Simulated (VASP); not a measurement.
## In: energy above the fitted minimum against volume, fitted and tested on a withheld row

System: In, 1 In in the cell, space group I4/mmm. From the study “In with PBEsol: from relaxation to properties”.

Method: Birch-Murnaghan fit, PBEsol; plane waves and PAW (VASP 6.6.1). Spin-orbit coupling is left out, and with elements this heavy it would split and shift bands near the Fermi level. The k-sampling is coarse for a metal, so the Fermi level, pressures and the shape of the cell carry errors. All values are for a static lattice at zero temperature.

The table, with one value held back:

```
volume (Å³/atom)  energy above the fitted minimum (eV/atom)
          23.963                                    0.01616
          24.473                                    0.00716
          24.983                                    0.00193
          25.493                                    0.00003
          26.003                                    0.00108
          26.512                                    0.00476
          27.022                                          ?
```

Fit the rows given and predict the energy above the fitted minimum at volume = 27.022 Å³/atom.

**Law.** Energy against volume follows the Birch–Murnaghan form, which is a polynomial in the Eulerian strain: third order, a cubic in t = (V/25.493)^(−2/3) − 1. In symbols, E = c0 + c1 t + c2 t² + c3 t³, with energy above the fitted minimum in eV/atom.

**Fit.** Least squares on 6 rows gives c0 = 2.6770e-5, c1 = 0.0271916, c2 = 8.27329 and c3 = 4.08681.

```csv
volume (Å³/atom),t,computed,fit,computed − fit
23.963,0.042125,0.01616,0.016159,0.000001
24.473,0.027596,0.00716,0.007164,-0.000004
24.983,0.013563,0.00193,0.001928,0.000002
25.493,0,0.00003,0.000027,0.000003
26.003,-0.013119,0.00108,0.001085,-0.000005
26.512,-0.025791,0.00476,0.004758,0.000002
```

The slope vanishes at t = -0.001645, so the minimum lies at V = 25.493 × (1 + t)^(−3/2) = 25.56 Å³/atom. There B = V d²E/dV² = (4/9)(1 + t)² (d²E/dt²) / V = 45.8 GPa.

**Prediction.** At volume = 27.022 Å³/atom, t = -0.038087, so the law predicts 0.010767 eV/atom. The computed value is 0.01080 eV/atom, 0.000033 above the prediction. The row lies beyond the fitted rows, so this is an extrapolation. The miss is 11 times the rms residual of the fit, 0.000003.

Measured cost of this study's runs, whether or not they are used above (VASP, PBEsol, In, 1 atom, cutoff 400 eV), all on 2 MPI ranks of Intel Xeon 6975P-C (Granite Rapids), shared host:

| run | k-mesh | runs | wall time |
| --- | --- | --- | --- |
| cell relaxation | 11×11×11 | 2 | 4.4 to 23 s each |
| SCF | 11×11×11 | 6 | 4.4 to 5 s each |
| SCF and bands | 11×11×11 | 1 | 11 s |
| SCF and DOS | 17×17×17 | 1 | 20 s |

[Lines on the potential files, build, host, timing and source positions are cut from VASP's logs without a mark.]

[Logs are printed without paths, hosts, clocks, repeated set-up lines and the standing remarks that a program may print on its own settings, such as how far it seeks lower states.]

[Hosts, paths, dates, database ids (printed as entryN), source tags and the programs' standing remarks are cut or masked in the printed files.]

[A measured line is paired with the nearest computed mode of its activity, which favours agreement.]

[In band tables of VASP the shares of atoms and orbitals are scaled to a sum of 1 inside the atoms' spheres.]
